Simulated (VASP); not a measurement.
# LaBi2ClO4 (P4/mmm) in VASP: further runs

LaBi2ClO4 is run at these levels: PBEsol; tasks: single point.

Program: VASP 6.6.1. These are calculated values, not measurements. Logs are shortened: lines on timing, memory, paths and dates and some standing lists are left out, and cuts for length are marked.

## 1. The cell of the first run

Symmetry: P4/mmm, No. 123, tetragonal system. The conventional cell has a = 4.024 Å, b = 4.024 Å, c = 9.415 Å, α = 90.00°, β = 90.00°, γ = 90.00°. La (site symmetry 4/mmm) has 8 O at 2.52 Å within 3.3 Å. Within 3.0 Å of Bi (site symmetry 4mm) lie 4 O at 2.29 Å. Within 4.8 Å of Cl (site symmetry 4/mmm) lie 8 Bi at 3.53 Å and 8 O at 3.77 Å and 4 Cl at 4.02 Å and 2 La at 4.71 Å. O (site symmetry 2mm) has 2 Bi at 2.29 Å and 2 La at 2.52 Å and 5 O at 2.85 to 3.04 Å within 3.1 Å.

## 2. Single point, PBEsol

Contents of INCAR:

```
SYSTEM = LaBi2ClO4
  PREC = Accurate
  ENCUT = 520
  EDIFF = 1E-6
  ISMEAR = 0
  SIGMA = 0.01
  LREAL = .FALSE.
  LASPH = .TRUE.
  NELM = 100
  ALGO = Normal
  ISIF = 2
  LWAVE = .FALSE.
  LCHARG = .TRUE.
  GGA = PS
  LELF = .TRUE.
  LVHAR = .TRUE.
  NBANDS = 46
```

Contents of KPOINTS:

```
Automatic mesh
0
G
  6 6 4
  0 0 0
```

Contents of POSCAR:

```
LaBi2ClO4
1.0
    4.0240432779      0.0000000000      0.0000000000
    0.0000000000      4.0240432779      0.0000000000
    0.0000000000      0.0000000000      9.4154199421
La Bi Cl O
1 2 1 4
Direct
    0.0000000000      0.0000000000      0.0000000000
    0.5000000000      0.5000000000      0.2783770000
    0.5000000000      0.5000000000      0.7216230000
    0.0000000000      0.0000000000      0.5000000000
    0.0000000000      0.5000000000      0.1616560000
    0.0000000000      0.5000000000      0.8383440000
    0.5000000000      0.0000000000      0.1616560000
    0.5000000000      0.0000000000      0.8383440000
```

Potentials or basis: VASP PAW PBE potentials, release 64 (La, Bi_d, Cl, O).

Started as:

```sh
$ cat potpaw_PBE.64/La/POTCAR potpaw_PBE.64/Bi_d/POTCAR potpaw_PBE.64/Cl/POTCAR potpaw_PBE.64/O/POTCAR > POTCAR
$ mpirun -np 1 vasp_std > vasp.out
```

OUTCAR:

```text
SYSTEM = LaBi2ClO4
   PREC = Accurate
   ENCUT = 520
   EDIFF = 1E-6
   ISMEAR = 0
   LREAL = .FALSE.
   LASPH = .TRUE.
   NELM = 100
   ISIF = 2
   GGA = PS

 ion  position               nearest neighbor table
   1  0.000  0.000  0.000-   5 2.52   6 2.52   7 2.52   8 2.52   5 2.52   6 2.52   7 2.52   8 2.52

   2  0.500  0.500  0.278-   5 2.29   7 2.29   7 2.29   5 2.29
   3  0.500  0.500  0.722-   6 2.29   8 2.29   8 2.29   6 2.29
   4  0.000  0.000  0.500-
   5  0.000  0.500  0.162-   2 2.29   2 2.29   1 2.52   1 2.52
   6  0.000  0.500  0.838-   3 2.29   3 2.29   1 2.52   1 2.52
   7  0.500  0.000  0.162-   2 2.29   2 2.29   1 2.52   1 2.52
   8  0.500  0.000  0.838-   3 2.29   3 2.29   1 2.52   1 2.52

  LATTYP: Found a simple tetragonal cell.
 ALAT       =     4.0240432779
 C/A-ratio  =     2.3397909247

  Lattice vectors:

 A1 = (   4.0240432779,   0.0000000000,   0.0000000000)
 A2 = (   0.0000000000,   4.0240432779,   0.0000000000)
 A3 = (   0.0000000000,   0.0000000000,   9.4154199421)

Analysis of symmetry for initial positions (statically):
=====================================================================
 Subroutine PRICEL returns:
 Original cell was already a primitive cell.

 Routine SETGRP: Setting up the symmetry group for a
 simple tetragonal supercell.

 Subroutine GETGRP returns: Found 16 space group operations
 (whereof 16 operations were pure point group operations)
 out of a pool of 16 trial point group operations.

The static configuration has the point symmetry D_4h.

Analysis of symmetry for dynamics (positions and initial velocities):
=====================================================================
 Subroutine PRICEL returns:
 Original cell was already a primitive cell.

 Routine SETGRP: Setting up the symmetry group for a
 simple tetragonal supercell.

 Subroutine GETGRP returns: Found 16 space group operations
 (whereof 16 operations were pure point group operations)
 out of a pool of 16 trial point group operations.

The dynamic configuration has the point symmetry D_4h.

 Subroutine INISYM returns: Found 16 space group operations
 (whereof 16 operations are pure point group operations),
 and found     1 'primitive' translations

----------------------------------------------------------------------------------------

                                     Primitive cell

  volume of cell :     152.4632

  direct lattice vectors                    reciprocal lattice vectors
     4.024043278  0.000000000  0.000000000     0.248506274  0.000000000  0.000000000
     0.000000000  4.024043278  0.000000000     0.000000000  0.248506274  0.000000000
     0.000000000  0.000000000  9.415419942     0.000000000  0.000000000  0.106208752

  length of vectors
     4.024043278  4.024043278  9.415419942     0.248506274  0.248506274  0.106208752

  position of ions in fractional coordinates (direct lattice)
     0.000000000  0.000000000  0.000000000
     0.500000000  0.500000000  0.278377000
     0.500000000  0.500000000  0.721623000
     0.000000000  0.000000000  0.500000000
     0.000000000  0.500000000  0.161656000
     0.000000000  0.500000000  0.838344000
     0.500000000  0.000000000  0.161656000
     0.500000000  0.000000000  0.838344000

  ion indices of the primitive-cell ions
   primitive index   ion index
                 1           1
                 2           2
                 3           3
                 4           4
                 5           5
                 6           6
                 7           7
                 8           8

----------------------------------------------------------------------------------------

 KPOINTS: Automatic mesh

Automatic generation of k-mesh.
 Grid dimensions read from file:
 generate k-points for:    6    6    4

 Generating k-lattice:

  Cartesian coordinates                     Fractional coordinates (reciprocal lattice)
     0.041417712  0.000000000  0.000000000     0.166666667  0.000000000  0.000000000
     0.000000000  0.041417712  0.000000000     0.000000000  0.166666667  0.000000000
     0.000000000  0.000000000  0.026552188     0.000000000  0.000000000  0.250000000

  Length of vectors
     0.041417712  0.041417712  0.026552188

  Shift w.r.t. Gamma in fractional coordinates (k-lattice)
     0.000000000  0.000000000  0.000000000

 Subroutine IBZKPT returns following result:
 ===========================================

 Found     30 irreducible k-points:

 Following reciprocal coordinates:
            Coordinates               Weight
  0.000000  0.000000  0.000000      1.000000
  0.166667  0.000000  0.000000      4.000000
  0.333333  0.000000  0.000000      4.000000
  0.500000  0.000000  0.000000      2.000000
  0.166667  0.166667  0.000000      4.000000
  0.333333  0.166667  0.000000      8.000000
[... 16 lines left out ...]
  0.333333  0.000000  0.500000      4.000000
  0.500000  0.000000  0.500000      2.000000
 [... further k-points ...]
   k-points           NKPTS =     30   k-points in BZ     NKDIM =     30   number of bands    NBANDS=     46
   number of dos      NEDOS =    301   number of ions     NIONS =      8
   total plane-waves  NPLWV =  63000
   dimension x,y,z NGX =    30 NGY =   30 NGZ =   70
   dimension x,y,z NGXF=    60 NGYF=   60 NGZF=  140
   ions per type =               1   2   1   4
   NGX,Y,Z   is equivalent  to a cutoff of  12.39, 12.39, 12.36 a.u.
   NGXF,Y,Z  is equivalent  to a cutoff of  24.79, 24.79, 24.72 a.u.
 SYSTEM =  LaBi2ClO4
   PREC   = accura    normal or accurate (medium, high low for compatibility)
   ISTART =      0    job   : 0-new  1-cont  2-samecut
   ICHARG =      2    charge: 1-file 2-atom 10-const
   ISPIN  =      1    spin polarized calculation?
   LNONCOLLINEAR =      F non collinear calculations
   LSORBIT =      F    spin-orbit coupling
   LASPH  =      T    aspherical Exc in radial PAW
   ENCUT  =  520.0 eV  38.22 Ry    6.18 a.u.   7.48  7.48 17.51*2*pi/ulx,y,z
   NELM   =    100;   NELMIN=  2; NELMDL= -5     # of ELM steps
   EDIFF  = 0.1E-05   stopping-criterion for ELM
   LREAL  =      F    real-space projection
   EDIFFG = 0.1E-04   stopping-criterion for IOM
   NSW    =      0    number of steps for IOM
   IBRION =     -1    ionic relax: 0-MD 1-quasi-New 2-CG
   NFREE  =      0    steps in history (QN), initial steepest desc. (CG)
   ISIF   =      2    stress and relaxation
   ISYM   =      2    0-nonsym 1-usesym 2-fastsym
   POTIM  = 0.5000    time-step for ionic-motion
   TEBEG  =    0.0;   TEEND  =   0.0 temperature during run
   PSTRESS=    0.0 pullay stress
   NELECT =      72.0000    total number of electrons
   NUPDOWN=      -1.0000    fix difference up-down
   EMIN   =  10.00;   EMAX   =-10.00  energy-range for DOS
   EFERMI =   0.00;   METHOD = LEGACY
   ISMEAR =     0;   SIGMA  =   0.01  broadening in eV -4-tet -1-fermi 0-gaus
   EFERMI_NEDOS =   21; number of points for ismear=-14 and -15
   IALGO  =     38    algorithm
   IMIX   =      4    mixing-type and parameters
     AMIX     =   0.40;   BMIX     =  1.00
     AMIX_MAG =   1.60;   BMIX_MAG =  1.00
  volume/ion in A,a.u.               =      19.06       128.61
  Fermi-wavevector in a.u.,A,eV,Ry     =   1.274864  2.409144 22.113267  1.625279
  Thomas-Fermi vector in A             =   2.407609
   LORBIT       =      0    0 simple, 1 ext, 2 COOP (PROOUT), +10 PAW based schemes
   GGA     = PS    functional components
   LHFCALC =     F    Hartree Fock is set to
   AEXX    =    0.0000 exact exchange contribution
   IVDW    =     0    specifies the selected vdW correction
   LEPSILON=     F    determine dielectric tensor
   LRPA    =     F    only Hartree local field effects (RPA)
 non-spin polarized calculation
 Gauss-broadening in eV      SIGMA  =   0.01
  energy-cutoff  :      520.00
  volume of cell :      152.46
 maximum number of plane-waves:      4155
 NGX is ok and might be reduce to    30
   NGX = 15   NGY = 15   NGZ = 35

 number of electron      71.9999997 magnetization

 Free energy of the ion-electron system (eV)
  ---------------------------------------------------
  ext. energy  EPLUGINS =         0.00000000
  ---------------------------------------------------
  free energy    TOTEN  =       -52.90075280 eV

  energy without entropy =      -52.90075280  energy(sigma->0) =      -52.90075280

 E-fermi :   4.2369     XC(G=0): -10.0724

 val. band max:        4.1114711490   @ k =   0.5000   0.0000   0.5000
 cond. band min:       5.3324919184   @ k =   0.0000   0.0000   0.0000
 fundamental gap:      1.2210207695
 Fermi energy:         4.2369072718

 k-point     1 :       0.0000    0.0000    0.0000
  band No.  band energies     occupation
      1     -25.3755      2.00000
      2     -17.7185      2.00000
      3     -17.7169      2.00000
      4     -17.6671      2.00000
      5     -17.6569      2.00000
      6     -17.6368      2.00000
[... 38 lines left out ...]
     45       9.9364      0.00000
     46       9.9368      0.00000

 k-point     2 :       0.1667    0.0000    0.0000
  band No.  band energies     occupation
      1     -25.3623      2.00000
      2     -17.7115      2.00000
      3     -17.7094      2.00000
      4     -17.6676      2.00000
      5     -17.6597      2.00000
      6     -17.6373      2.00000
[... 38 lines left out ...]
     45       9.8733      0.00000
     46       9.9433      0.00000

 k-point     3 :       0.3333    0.0000    0.0000
  band No.  band energies     occupation
      1     -25.3357      2.00000
      2     -17.7058      2.00000
      3     -17.7051      2.00000
      4     -17.6750      2.00000
      5     -17.6697      2.00000
      6     -17.6354      2.00000
[... 1018 lines left out ...]
     45       9.7617      0.00000
     46       9.8407      0.00000

 k-point    24 :       0.5000    0.0000    0.5000
  band No.  band energies     occupation
      1     -25.3223      2.00000
      2     -17.7123      2.00000
      3     -17.7041      2.00000
      4     -17.6775      2.00000
      5     -17.6731      2.00000
      6     -17.6347      2.00000
[... 38 lines left out ...]
     45       9.7050      0.00000
     46       9.7179      0.00000

 [... further k-points ...]

------------------------ aborting loop because EDIFF is reached ----------------------------------------

  FORCE on cell =-STRESS in cart. coord.  units (eV):
  Direction    XX          YY          ZZ          XY          YZ          ZX
  --------------------------------------------------------------------------------------
  -------------------------------------------------------------------------------------
  Total       -6.4077140     -6.4077140     -5.6569731      0.0000000      0.0000000      0.0000000
  in kB      -67.3362182    -67.3362182    -59.4469689      0.0000000      0.0000000      0.0000000
  external PRESSURE =     -64.7064684 kB  Pullay stress =       0.0000000 kB

 VOLUME and BASIS-vectors are now :
 -----------------------------------------------------------------------------
  energy-cutoff  :      520.00
  volume of cell :      152.46
      direct lattice vectors                 reciprocal lattice vectors
     4.024043278  0.000000000  0.000000000     0.248506274  0.000000000  0.000000000
     0.000000000  4.024043278  0.000000000     0.000000000  0.248506274  0.000000000
     0.000000000  0.000000000  9.415419942     0.000000000  0.000000000  0.106208752

 POSITION                                       TOTAL-FORCE (eV/Angst)
 -----------------------------------------------------------------------------------
      0.00000      0.00000      0.00000        -0.000000     -0.000000      0.000000
      2.01202      2.01202      2.62104        -0.000000      0.000000     -0.625105
      2.01202      2.01202      6.79438         0.000000     -0.000000      0.625105
      0.00000      0.00000      4.70771        -0.000000     -0.000000      0.000000
      0.00000      2.01202      1.52206         0.000000     -0.000000      0.107902
      0.00000      2.01202      7.89336        -0.000000     -0.000000     -0.107902
      2.01202      0.00000      1.52206        -0.000000     -0.000000      0.107902
      2.01202      0.00000      7.89336        -0.000000     -0.000000     -0.107902
 -----------------------------------------------------------------------------------
    total drift:                                0.000000      0.000000     -0.000000

  FREE ENERGIE OF THE ION-ELECTRON SYSTEM (eV)
  ---------------------------------------------------
  free  energy   TOTEN  =       -52.9007527978 eV

  energy  without entropy=      -52.9007527978  energy(sigma->0) =      -52.90075280
```

Run time: 2.5 min. Hardware: 1 thread of Intel Xeon 6975P-C (Granite Rapids), shared host; peak memory 0.37 GiB.

Results:

```yaml
Free_energy: -52.9008 eV
Pressure: -6.5 GPa
Largest_force: 0.625 eV/Å
Band_gap_on_the_k_mesh: 1.22 eV (least direct gap 1.50 eV)
```

Forces on the atoms (eV/Å):
```
La   0.000  0.000  0.000
Bi   0.000  0.000 -0.625
Bi   0.000  0.000  0.625
Cl   0.000  0.000  0.000
O    0.000  0.000  0.108
O    0.000  0.000 -0.108
O    0.000  0.000  0.108
O    0.000  0.000 -0.108
```

Caveat: the cell stands under tension; the PAW data sets were made with another functional, which shifts forces and pressure a little; spin-orbit coupling is left out, which moves the levels of the heavy elements. A k mesh can miss the band edges.

## 3. Single point, PBEsol

This run uses another cell than the first one, of 19.55 Å³/atom.

Contents of INCAR:

```
  PREC = Accurate
  ENCUT = 520
  EDIFF = 1E-6
  ISMEAR = 0
  SIGMA = 0.01
  LREAL = F
  LASPH = T
  NELM = 100
  ALGO = Normal
  ISIF = 2
  LWAVE = F
  LCHARG = F
  GGA = PS
  NBANDS = 46
```

Contents of KPOINTS:

```
regular mesh
0
Gamma
  6 6 4
```

POSCAR, as its differences from that of step 2:

```diff
@@ -2,5 +2,5 @@
 1.0
-    4.0240432779      0.0000000000      0.0000000000
-    0.0000000000      4.0240432779      0.0000000000
-    0.0000000000      0.0000000000      9.4154199421
+    4.0585861115      0.0000000000      0.0000000000
+    0.0000000000      4.0585861115      0.0000000000
+    0.0000000000      0.0000000000      9.4962429506
 La Bi Cl O
```

Potentials or basis: VASP PAW PBE potentials, release 64 (La, Bi_d, Cl, O).

Started as:

```sh
$ cat potpaw_PBE.64/La/POTCAR potpaw_PBE.64/Bi_d/POTCAR potpaw_PBE.64/Cl/POTCAR potpaw_PBE.64/O/POTCAR > POTCAR
$ mpirun -np 1 vasp_std > vasp.out
```

It took 2.5 min on 1 thread of Intel Xeon 6975P-C (Granite Rapids), shared host; peak memory 0.38 GiB.

Results (log left out):

- Free energy: -52.7188 eV
- Pressure: -8.5 GPa
- Largest force: 0.932 eV/Å
- Band gap on the k mesh: 1.20 eV (least direct gap 1.42 eV)

Forces on the atoms (eV/Å):
```
La   0.000  0.000  0.000
Bi   0.000  0.000 -0.932
Bi   0.000  0.000  0.932
Cl   0.000  0.000  0.000
O    0.000  0.000  0.121
O    0.000  0.000 -0.121
O    0.000  0.000  0.121
O    0.000  0.000 -0.121
```

Stress tensor (GPa, compression positive):
```
-8.87  0.00  0.00
 0.00 -8.87  0.00
 0.00  0.00 -7.69
```

Levels at points of the mesh, in eV from the valence-band top:
| k point | band 32 | band 33 | band 34 | band 35 | band 36 | band 37 | band 38 | band 39 | band 40 | band 41 |
| --- | --- | --- | --- | --- | --- | --- | --- | --- | --- | --- |
| (0.00, 0.00, 0.00) | -0.80 | -0.73 | -0.28 | -0.22 | -0.22 | 1.20 | 3.29 | 5.33 | 5.33 | 5.37 |
| (0.50, 0.00, 0.00) | -0.84 | -0.57 | -0.42 | -0.24 | -0.22 | 3.18 | 4.22 | 4.91 | 4.92 | 5.06 |
| (0.50, 0.50, 0.00) | -0.80 | -0.48 | -0.40 | -0.22 | 0.00 | 3.90 | 3.90 | 3.92 | 4.72 | 4.72 |
| (0.00, 0.00, 0.50) | -0.77 | -0.73 | -0.39 | -0.22 | -0.22 | 1.46 | 2.90 | 5.26 | 5.26 | 5.37 |
| (0.50, 0.00, 0.50) | -0.80 | -0.64 | -0.44 | -0.42 | -0.01 | 3.73 | 4.38 | 4.44 | 4.56 | 5.30 |
| (0.50, 0.50, 0.50) | -1.08 | -0.48 | -0.40 | -0.22 | 0.00 | 3.96 | 3.96 | 4.64 | 4.64 | 4.67 |

Caveat: the cell stands under tension; the PAW data sets were made with another functional, which shifts forces and pressure a little; spin-orbit coupling is left out, which moves the levels of the heavy elements. A k mesh can miss the band edges.

## 4. Single point, PBEsol

This run uses another cell than the first one, of 20.05 Å³/atom.

Contents of INCAR:

```
SYSTEM = LaBi2ClO4
ALGO = Normal
EDIFF = 1E-6
ENCUT = 520
GGA = PS
ISIF = 2
ISMEAR = 0
LASPH = .TRUE.
LCHARG = .TRUE.
LELF = .TRUE.
LREAL = .FALSE.
LVHAR = .TRUE.
LWAVE = .FALSE.
NBANDS = 46
NELM = 60
PREC = Accurate
SIGMA = 0.01
```

Contents of KPOINTS:

```
k-points
0
G
  6 6 4
  0 0 0
```

POSCAR, as its differences from that of step 3:

```diff
@@ -2,5 +2,5 @@
 1.0
-    4.0585861115      0.0000000000      0.0000000000
-    0.0000000000      4.0585861115      0.0000000000
-    0.0000000000      0.0000000000      9.4962429506
+    4.0925507543      0.0000000000      0.0000000000
+    0.0000000000      4.0925507543      0.0000000000
+    0.0000000000      0.0000000000      9.5757131135
 La Bi Cl O
```

Started as:

```sh
$ cat potpaw_PBE.64/La/POTCAR potpaw_PBE.64/Bi_d/POTCAR potpaw_PBE.64/Cl/POTCAR potpaw_PBE.64/O/POTCAR > POTCAR
$ mpirun -np 1 vasp_std > vasp.out
```

It took 2.5 min on 1 thread of Intel Xeon 6975P-C (Granite Rapids), shared host; peak memory 0.38 GiB.

It converged, with:

```yaml
Free_energy: -52.4909 eV
Pressure: -10.2 GPa
Largest_force: 1.208 eV/Å
Band_gap_on_the_k_mesh: 1.12 eV (least direct gap 1.34 eV)
```

Forces in eV/Å, atoms in the order of the input:
```
La   0.000  0.000  0.000
Bi   0.000  0.000 -1.208
Bi   0.000  0.000  1.208
Cl   0.000  0.000  0.000
O    0.000  0.000  0.132
O    0.000  0.000 -0.132
O    0.000  0.000  0.132
O    0.000  0.000 -0.132
```

Stress tensor (GPa, compression positive):
```
-10.70   0.00   0.00
  0.00 -10.70   0.00
  0.00   0.00  -9.18
```

Levels at points of the mesh, in eV from the valence-band top:
| k point | band 32 | band 33 | band 34 | band 35 | band 36 | band 37 | band 38 | band 39 | band 40 | band 41 |
| --- | --- | --- | --- | --- | --- | --- | --- | --- | --- | --- |
| (0.00, 0.00, 0.00) | -0.78 | -0.72 | -0.31 | -0.23 | -0.23 | 1.12 | 3.14 | 5.16 | 5.16 | 5.21 |
| (0.50, 0.00, 0.00) | -0.84 | -0.58 | -0.44 | -0.28 | -0.28 | 3.08 | 4.07 | 4.74 | 4.75 | 4.93 |
| (0.50, 0.50, 0.00) | -0.82 | -0.48 | -0.41 | -0.21 | 0.00 | 3.78 | 3.78 | 3.84 | 4.54 | 4.54 |
| (0.00, 0.00, 0.50) | -0.76 | -0.72 | -0.41 | -0.23 | -0.23 | 1.37 | 2.77 | 5.10 | 5.10 | 5.21 |
| (0.50, 0.00, 0.50) | -0.81 | -0.64 | -0.49 | -0.45 | -0.07 | 3.62 | 4.22 | 4.27 | 4.43 | 5.13 |
| (0.50, 0.50, 0.50) | -1.07 | -0.48 | -0.41 | -0.21 | 0.00 | 3.83 | 3.83 | 4.46 | 4.46 | 4.51 |

Caveat: the cell stands under tension; the PAW data sets were made with another functional, which shifts forces and pressure a little; spin-orbit coupling is left out, which moves the levels of the heavy elements. A k mesh can miss the band edges.

## 5. The runs side by side

```tsv
cell	gap on the mesh (eV)	pressure (GPa)	largest force (eV/Å)
a = 4.024, b = 4.024, c = 9.415 Å, 8 atoms	1.22	-6.5	0.63
a = 4.059, b = 4.059, c = 9.496 Å, 8 atoms	1.20	-8.5	0.93
a = 4.093, b = 4.093, c = 9.576 Å, 8 atoms	1.12	-10.2	1.21
```

Alike in all rows: task single point; level PBEsol; potentials or basis VASP PAW PBE potentials, release 64 (La, Bi_d, Cl, O); no spin polarisation; k mesh 6 × 6 × 4; cutoff (eV) 520; smearing gaussian 0.01 eV.

Caveats: the cell stands under tension; the PAW data sets were made with another functional, which shifts forces and pressure a little; spin-orbit coupling is left out, which moves the levels of the heavy elements.

Absolute energies hang on the potentials; compare differences alone.
